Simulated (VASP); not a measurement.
# MnTeS: structure and properties in VASP, part 4 of 7

Wanted: the relaxed cell of MnTeS and its properties. The cell is invented: it takes the structure of a Materials Project entry for TiTeS (space group 156 there), with some of its atoms replaced by other elements, volume scaled by an estimate. It may not be a known or stable phase.

VASP 6.6.1, plane waves and PAW; the level of theory is named at each step.

Still holding for the runs below: The cell holds one magnetic atom, so no antiferromagnetic order fits into it. The k-mesh is coarse for a metal.

So far, moment of the cell, from the last line of the log (μB): step 2 (full relaxation (LDA + U)) 3.57; step 3 (k-mesh 6×6×4) 3.56. The relaxed cell has a = 3.698, c = 5.347 Å (conventional setting).

### Step 5. Band structure (LDA + U)

This step: LDA, DFT+U (Mn d 6.2 eV), spin-polarised from a ferromagnetic start; plane waves and PAW (Te, Mn_pv, S); invented cell (VASP 6.6.1).

Levels along the symmetry lines show where the bands peak and cross; KPOINTS_OPT computes them in the converged potential.

The input, INCAR:

```
SYSTEM = MnTeS
PREC = Accurate
ENCUT = 400
EDIFF = 1E-06
NELM = 100
ISMEAR = 0
SIGMA = 0.05
LREAL = .FALSE.
ALGO = Normal
GGA = CA
ISPIN = 2
MAGMOM = -0.381 4.268 -0.19
LDAU = .TRUE.
LDAUTYPE = 2
LDAUL = -1 2 -1
LDAUU = 0 6.2 0
LDAUJ = 0 0 0
LDAUPRINT = 1
LASPH = .TRUE.
LMAXMIX = 4
LORBIT = 11
LWAVE = .FALSE.
LCHARG = .FALSE.
```

The input, POSCAR:

```
MnTeS
1.0
    3.6976677078      0.0000000101      0.0000000000
   -1.8488333341      3.2022737419      0.0000000000
    0.0000000000      0.0000000000      5.3471996213
Te Mn S
1 1 1
Direct
    0.0000000000      0.0000000000      0.7013717604
    0.3333333300      0.6666666700      0.0400267310
    0.6666666700      0.3333333300      0.2586005086
```

The input, KPOINTS:

```
Automatic mesh
0
Gamma
6 6 4
0 0 0
```

The input, KPOINTS_OPT:

```
Line mode
16
Line-mode
Reciprocal
  0.00000000   0.00000000   0.00000000 GAMMA
  0.50000000   0.00000000   0.00000000 M

  0.50000000   0.00000000   0.00000000 M
  0.33333333   0.33333333   0.00000000 K

  0.33333333   0.33333333   0.00000000 K
  0.00000000   0.00000000   0.00000000 GAMMA

  0.00000000   0.00000000   0.00000000 GAMMA
  0.00000000   0.00000000   0.50000000 A

  0.00000000   0.00000000   0.50000000 A
  0.50000000   0.00000000   0.50000000 L

  0.50000000   0.00000000   0.50000000 L
  0.33333333   0.33333333   0.50000000 H

  0.33333333   0.33333333   0.50000000 H
  0.00000000   0.00000000   0.50000000 A

  0.50000000   0.00000000   0.50000000 L
  0.50000000   0.00000000   0.00000000 M

  0.33333333   0.33333333   0.00000000 K
  0.33333333   0.33333333   0.50000000 H
```

Potentials, in the order of the species: Te, Mn_pv and S (LDA family, release 64).

Run with:

```
$ mpirun -np 1 vasp_std
```

Log:

```text
[... set-up lines as in an earlier step ...]
 entering main loop
       N       E                     dE             d eps       ncg     rms          rms(c)
DAV:   1     0.144842018730E+03    0.14484E+03   -0.11835E+04  1960   0.110E+03
DAV:   2    -0.601669101571E+01   -0.15086E+03   -0.14715E+03  1838   0.280E+02
DAV:   3    -0.155520570724E+02   -0.95354E+01   -0.91823E+01  1966   0.720E+01
DAV:   4    -0.157548131217E+02   -0.20276E+00   -0.20227E+00  1980   0.108E+01
DAV:   5    -0.157586247599E+02   -0.38116E-02   -0.38112E-02  2044   0.162E+00    0.147E+01
DAV:   6    -0.168321533716E+02   -0.10735E+01   -0.49469E+01  1886   0.654E+01    0.219E+01
DAV:   7    -0.156829064641E+02    0.11492E+01   -0.10299E+01  1928   0.329E+01    0.819E+00
DAV:   8    -0.158657589169E+02   -0.18285E+00   -0.12597E+00  2246   0.858E+00    0.508E+00
DAV:   9    -0.158068789816E+02    0.58880E-01   -0.42005E-01  2368   0.599E+00    0.255E+00
DAV:  10    -0.158690058146E+02   -0.62127E-01   -0.90926E-02  2128   0.326E+00    0.116E+00
DAV:  11    -0.158751303635E+02   -0.61245E-02   -0.26405E-02  2296   0.112E+00    0.461E-01
DAV:  12    -0.158754728633E+02   -0.34250E-03   -0.24925E-03  2018   0.433E-01    0.171E-01
DAV:  13    -0.158754792780E+02   -0.64147E-05   -0.29622E-04  2056   0.152E-01    0.815E-02
DAV:  14    -0.158754965549E+02   -0.17277E-04   -0.63625E-05  2122   0.712E-02    0.269E-02
DAV:  15    -0.158754960865E+02    0.46843E-06   -0.62064E-06  1920   0.243E-02
   1 F= -.15875496E+02 E0= -.15874852E+02  d E =-.128865E-02  mag=     3.5604
 Start KPOINTS_OPT (optional k-point list driver)
k-point batch [1-24\144]
       N       E                     dE             ncg
DAV:   1    -0.164009252625E+04   -0.13331E+05     1984
DAV:   2    -0.504996634821E+04   -0.34099E+04     1914
DAV:   3    -0.524951419818E+04   -0.19955E+03     1980
DAV:   4    -0.525376020068E+04   -0.42460E+01     2042
DAV:   5    -0.525384490790E+04   -0.84707E-01     2024
DAV:   6    -0.525384769426E+04   -0.27864E-02     2256
DAV:   7    -0.525384776945E+04   -0.75196E-04     2038
DAV:   8    -0.525384777342E+04   -0.39678E-05     1576
DAV:   9    -0.525384777363E+04   -0.20951E-06     1102
[...]
k-point batch [121-144\144]
       N       E                     dE             ncg
DAV:   1    -0.186764644949E+04   -0.20317E+05     1992
DAV:   2    -0.513680715689E+04   -0.32692E+04     1856
DAV:   3    -0.531945413121E+04   -0.18265E+03     1910
DAV:   4    -0.532289145276E+04   -0.34373E+01     2016
DAV:   5    -0.532296255887E+04   -0.71106E-01     2038
DAV:   6    -0.532296470097E+04   -0.21421E-02     2190
DAV:   7    -0.532296476317E+04   -0.62209E-04     2024
DAV:   8    -0.532296476644E+04   -0.32705E-05     1492
DAV:   9    -0.532296476660E+04   -0.15718E-06     1100
```

It took 56 s on 1 MPI rank of Intel Xeon 6975P-C (Granite Rapids), shared host; peak memory 0.18 GiB.

Parts of OUTCAR (step 5):

```text
   NELECT =      25.0000    total number of electrons

atom =   2  type =  2  l = 2

 onsite density matrix

spin component  1

  0.9220 -0.0000 -0.0000  0.0188  0.0000
 -0.0000  0.9029 -0.0000  0.0000  0.0188
 -0.0000 -0.0000  0.9305 -0.0000 -0.0000
  0.0188  0.0000 -0.0000  0.9029  0.0000
  0.0000  0.0188 -0.0000  0.0000  0.9220

spin component  2

  0.0672  0.0000 -0.0000 -0.0542  0.0000
  0.0000  0.1006  0.0000  0.0000 -0.0542
 -0.0000  0.0000  0.0287  0.0000 -0.0000
 -0.0542  0.0000  0.0000  0.1006 -0.0000
  0.0000 -0.0542 -0.0000 -0.0000  0.0672

 occupancies and eigenvectors

  o =  0.0273  v =  0.0000  0.0000  0.0000  0.0000  0.0000 -0.3486  0.5353  0.0000 -0.2573  0.7251      0.0000  0.0000  0.0000  0.0000  0.0000  0.0000  0.0000  0.0000  0.0000  0.0000
  o =  0.0273  v =  0.0000  0.0000  0.0000  0.0000  0.0000  0.7251  0.2573  0.0000  0.5353  0.3486      0.0000  0.0000  0.0000  0.0000  0.0000  0.0000  0.0000  0.0000  0.0000  0.0000
  o =  0.0287  v =  0.0000  0.0000  0.0000  0.0000  0.0000  0.0000  0.0000 -1.0000  0.0000  0.0000      0.0000  0.0000  0.0000  0.0000  0.0000  0.0000  0.0000  0.0000  0.0000  0.0000
  o =  0.1406  v =  0.0000  0.0000  0.0000  0.0000  0.0000  0.2573  0.7251  0.0000 -0.3486 -0.5353      0.0000  0.0000  0.0000  0.0000  0.0000  0.0000  0.0000  0.0000  0.0000  0.0000
  o =  0.1406  v =  0.0000  0.0000  0.0000  0.0000  0.0000 -0.5353  0.3486  0.0000  0.7251 -0.2573      0.0000  0.0000  0.0000  0.0000  0.0000  0.0000  0.0000  0.0000  0.0000  0.0000
  o =  0.8914  v = -0.2261 -0.7688  0.0000  0.3695  0.4704  0.0000  0.0000  0.0000  0.0000  0.0000      0.0000  0.0000  0.0000  0.0000  0.0000  0.0000  0.0000  0.0000  0.0000  0.0000
  o =  0.8914  v = -0.4704  0.3695 -0.0000  0.7688 -0.2261  0.0000  0.0000  0.0000  0.0000  0.0000      0.0000  0.0000  0.0000  0.0000  0.0000  0.0000  0.0000  0.0000  0.0000  0.0000
  o =  0.9305  v = -0.0000 -0.0000 -1.0000 -0.0000 -0.0000  0.0000  0.0000  0.0000  0.0000  0.0000      0.0000  0.0000  0.0000  0.0000  0.0000  0.0000  0.0000  0.0000  0.0000  0.0000
  o =  0.9335  v =  0.3696 -0.4704  0.0000  0.2261 -0.7688  0.0000  0.0000  0.0000  0.0000  0.0000      0.0000  0.0000  0.0000  0.0000  0.0000  0.0000  0.0000  0.0000  0.0000  0.0000
  o =  0.9335  v =  0.7688  0.2261 -0.0001  0.4704  0.3696  0.0000  0.0000  0.0000  0.0000  0.0000      0.0000  0.0000  0.0000  0.0000  0.0000  0.0000  0.0000  0.0000  0.0000  0.0000

 E-fermi :   6.4845

 spin component 1
 k-point     1 :       0.0000    0.0000    0.0000
  band No.  band energies     occupation
    ...
      9       1.4259      1.00000
     10       1.4259      1.00000
     11       2.3715      1.00000
     12       6.3323      0.99999
     13       6.3323      0.99999
     14       7.8296      0.00000
     15       7.8296      0.00000
     16       8.0516      0.00000
     17      10.4774      0.00000
     18      12.6538      0.00000

 k-point     2 :       0.1667    0.0000    0.0000
  band No.  band energies     occupation
    ...
     10       1.4424      1.00000
     11       2.4387      1.00000
     12       4.7399      1.00000
     13       5.6951      1.00000
     14       6.3966      0.99357
     15       7.9658      0.00000
     16       8.0554      0.00000
     17      11.5311      0.00000
     18      12.8859      0.00000

  Total        0.0104020      0.0104020     -0.0201113      0.0000000      0.0000000      0.0000000
  in kB        0.2632173      0.2632173     -0.5089062      0.0000000      0.0000000      0.0000000
  external PRESSURE =       0.0058428 kB  Pullay stress =       0.0000000 kB

 POSITION                                       TOTAL-FORCE (eV/Angst)
 -----------------------------------------------------------------------------------
      0.00000      0.00000      3.75037        -0.000000      0.000000     -0.007441
      0.00000      2.13485      0.21403        -0.000000      0.000000      0.005437
      1.84883      1.06742      1.38279         0.000000     -0.000000      0.002004
 -----------------------------------------------------------------------------------
    total drift:                                0.000005     -0.000004     -0.000153

  FREE ENERGIE OF THE ION-ELECTRON SYSTEM (eV)
  ---------------------------------------------------
  free  energy   TOTEN  =       -15.8754960865 eV

  energy  without entropy=      -15.8742074316  energy(sigma->0) =      -15.87485176

 magnetization (x)
# of ion       s       p       d       tot
------------------------------------------
    1       -0.004  -0.377  -0.001  -0.381
    2        0.033   0.027   4.207   4.267
    3       -0.001  -0.189   0.000  -0.190
--------------------------------------------------
tot          0.028  -0.538   4.207   3.696

[... 8 parts as in an earlier step ...]

[... 14 further parts left out ...]
```

Spin-orbit coupling is off here; with elements this heavy it splits and shifts levels by tenths of an eV or more.

This step gave:

* SCF cycles: 15
* pressure: 5.84e-4 GPa
* moment of the cell, from the last line of the log: 3.560 μB

Spin up. The electronic bands at the labelled points (eV, zero at the Fermi level; # counts the bands kept):

| point | #6 | #7 | #8 | #9 | #10 | #11 |
| --- | --- | --- | --- | --- | --- | --- |
| Γ | -4.11 | -0.15 | -0.15 | 1.34 | 1.34 | 1.57 |
| 0.47 of the way | -3.97 | -2.60 | -1.19 | -0.87 | 1.25 | 1.50 |
| M | -3.63 | -3.27 | -2.88 | -2.18 | -0.61 | 1.41 |
| 0.47 of the way | -4.05 | -2.96 | -2.76 | -2.00 | -0.75 | 0.24 |
| K | -4.62 | -2.07 | -1.96 | -1.89 | -1.71 | -1.03 |
| 0.53 of the way | -3.89 | -2.69 | -2.42 | -0.16 | 0.55 | 1.19 |
| Γ | -4.11 | -0.15 | -0.15 | 1.34 | 1.34 | 1.57 |
| 0.47 of the way | -3.70 | -0.27 | -0.27 | 0.42 | 1.54 | 1.54 |
| A | -2.32 | -1.51 | -0.38 | -0.38 | 1.77 | 1.77 |
| 0.47 of the way | -3.24 | -1.89 | -0.87 | -0.76 | 0.09 | 0.77 |
| L | -4.71 | -4.11 | -1.33 | -0.59 | 0.00 | 0.59 |
| 0.47 of the way | -4.59 | -4.08 | -2.49 | -1.99 | 0.60 | 1.30 |
| H | -4.11 | -3.80 | -3.62 | -3.60 | 0.80 | 1.86 |
| 0.47 of the way | -3.61 | -2.38 | -1.85 | -1.22 | 0.13 | 0.73 |
| A | -2.32 | -1.51 | -0.38 | -0.38 | 1.77 | 1.77 |
| jump to L | -4.71 | -4.11 | -1.33 | -0.59 | 0.00 | 0.59 |
| 0.47 of the way | -4.29 | -3.91 | -1.81 | -1.64 | 0.43 | 0.70 |
| M | -3.63 | -3.27 | -2.88 | -2.18 | -0.61 | 1.41 |
| jump to K | -4.62 | -2.07 | -1.96 | -1.89 | -1.71 | -1.03 |
| 0.47 of the way | -4.53 | -3.07 | -3.05 | -2.57 | -0.34 | 0.47 |
| H | -4.11 | -3.80 | -3.62 | -3.60 | 0.80 | 1.86 |

Of the projections kept (Te, Mn, S), the largest for each band there; the rest of the weight can lie on other orbitals:

| point | #6 | #7 | #8 | #9 | #10 | #11 |
| --- | --- | --- | --- | --- | --- | --- |
| Γ | Mn 0.78 | S 0.73 | S 0.73 | Te 0.91 | Te 0.91 | S 0.55 |
| M | Mn 0.60 | S 0.43 | S 0.48 | S 0.51 | Te 0.44 | Te 0.53 |
| K | Mn 0.75 | S 0.47 | Mn 0.39 | Te 0.44 | Te 0.38 | Te 0.57 |
| Γ | Mn 0.78 | S 0.73 | S 0.73 | Te 0.91 | Te 0.91 | S 0.55 |
| A | Te 0.65 | S 0.54 | S 0.69 | S 0.69 | Te 0.75 | Te 0.75 |
| L | Mn 0.90 | Mn 0.80 | S 0.67 | S 0.60 | Te 0.76 | Te 0.49 |

Spin down. The electronic bands at the labelled points (eV, zero at the Fermi level; # counts the bands kept):

| point | #3 | #4 | #5 | #6 | #7 | #8 | #9 | #10 |
| --- | --- | --- | --- | --- | --- | --- | --- | --- |
| Γ | -2.04 | 0.86 | 0.86 | 1.16 | 3.00 | 3.00 | 3.35 | 4.04 |
| 0.47 of the way | -2.27 | -1.79 | 0.01 | 0.01 | 2.56 | 3.50 | 3.61 | 4.31 |
| M | -3.12 | -2.55 | -1.84 | -0.64 | 1.88 | 3.58 | 3.85 | 4.29 |
| 0.47 of the way | -3.14 | -2.96 | -1.80 | -1.34 | 2.78 | 3.35 | 3.76 | 4.02 |
| K | -3.46 | -2.65 | -2.06 | -1.91 | 2.95 | 3.22 | 3.71 | 4.16 |
| 0.53 of the way | -3.00 | -1.81 | -0.61 | -0.08 | 2.89 | 3.36 | 3.89 | 3.93 |
| Γ | -2.04 | 0.86 | 0.86 | 1.16 | 3.00 | 3.00 | 3.35 | 4.04 |
| 0.47 of the way | -1.97 | -0.02 | 0.65 | 0.65 | 3.00 | 3.00 | 3.34 | 4.30 |
| A | -1.88 | -1.88 | 0.40 | 0.40 | 2.96 | 2.96 | 3.34 | 4.73 |
| 0.47 of the way | -2.11 | -1.19 | -0.92 | -0.28 | 2.69 | 3.41 | 3.68 | 4.02 |
| L | -2.42 | -1.48 | -0.79 | -0.59 | 2.45 | 3.57 | 3.78 | 4.24 |
| 0.47 of the way | -3.09 | -2.52 | -0.70 | -0.43 | 2.78 | 3.70 | 3.89 | 3.91 |
| H | -3.94 | -3.78 | -0.50 | -0.49 | 3.39 | 3.40 | 3.54 | 4.23 |
| 0.47 of the way | -2.53 | -1.78 | -0.71 | -0.64 | 2.97 | 3.21 | 3.62 | 3.98 |
| A | -1.88 | -1.88 | 0.40 | 0.40 | 2.96 | 2.96 | 3.34 | 4.73 |
| jump to L | -2.42 | -1.48 | -0.79 | -0.59 | 2.45 | 3.57 | 3.78 | 4.24 |
| 0.47 of the way | -2.48 | -2.32 | -0.82 | -0.72 | 2.16 | 3.62 | 3.72 | 4.32 |
| M | -3.12 | -2.55 | -1.84 | -0.64 | 1.88 | 3.58 | 3.85 | 4.29 |
| jump to K | -3.46 | -2.65 | -2.06 | -1.91 | 2.95 | 3.22 | 3.71 | 4.16 |
| 0.47 of the way | -4.20 | -2.65 | -1.50 | -1.16 | 3.20 | 3.36 | 3.59 | 4.20 |
| H | -3.94 | -3.78 | -0.50 | -0.49 | 3.39 | 3.40 | 3.54 | 4.23 |

Of the projections kept (Te, Mn, S), the largest for each band there; the rest of the weight can lie on other orbitals:

| point | #3 | #4 | #5 | #6 | #7 | #8 | #9 | #10 |
| --- | --- | --- | --- | --- | --- | --- | --- | --- |
| Γ | S 0.67 | Te 0.79 | Te 0.79 | S 0.47 | Mn 0.98 | Mn 0.98 | Mn 0.91 | Mn 0.81 |
| M | S 0.59 | S 0.73 | Te 0.55 | Te 0.61 | Mn 0.85 | Mn 0.96 | Mn 0.99 | Mn 0.94 |
| K | Te 0.66 | S 0.71 | S 0.46 | Te 0.79 | Mn 0.93 | Mn 0.93 | Mn 0.93 | Mn 0.93 |
| Γ | S 0.67 | Te 0.79 | Te 0.79 | S 0.47 | Mn 0.98 | Mn 0.98 | Mn 0.91 | Mn 0.81 |
| A | S 0.73 | S 0.73 | Te 0.80 | Te 0.80 | Mn 0.97 | Mn 0.97 | Mn 0.87 | Mn 0.74 |
| L | S 0.73 | S 0.53 | Te 0.78 | Te 0.54 | Mn 0.94 | Mn 0.95 | Mn 0.98 | Mn 0.94 |

There is no gap at this level.

[end of part 4 of 7]

[Lines on the potential files, build, host, timing and source positions are cut from VASP's logs without a mark.]

[Logs are printed without paths, hosts, clocks, repeated set-up lines and the standing remarks that a program may print on its own settings, such as how far it seeks lower states.]

[Hosts, paths, dates, database ids (printed as entryN), source tags and the programs' standing remarks are cut or masked in the printed files.]

[A measured line is paired with the nearest computed mode of its activity, which favours agreement.]

[In band tables of VASP the shares of atoms and orbitals are scaled to a sum of 1 inside the atoms' spheres.]
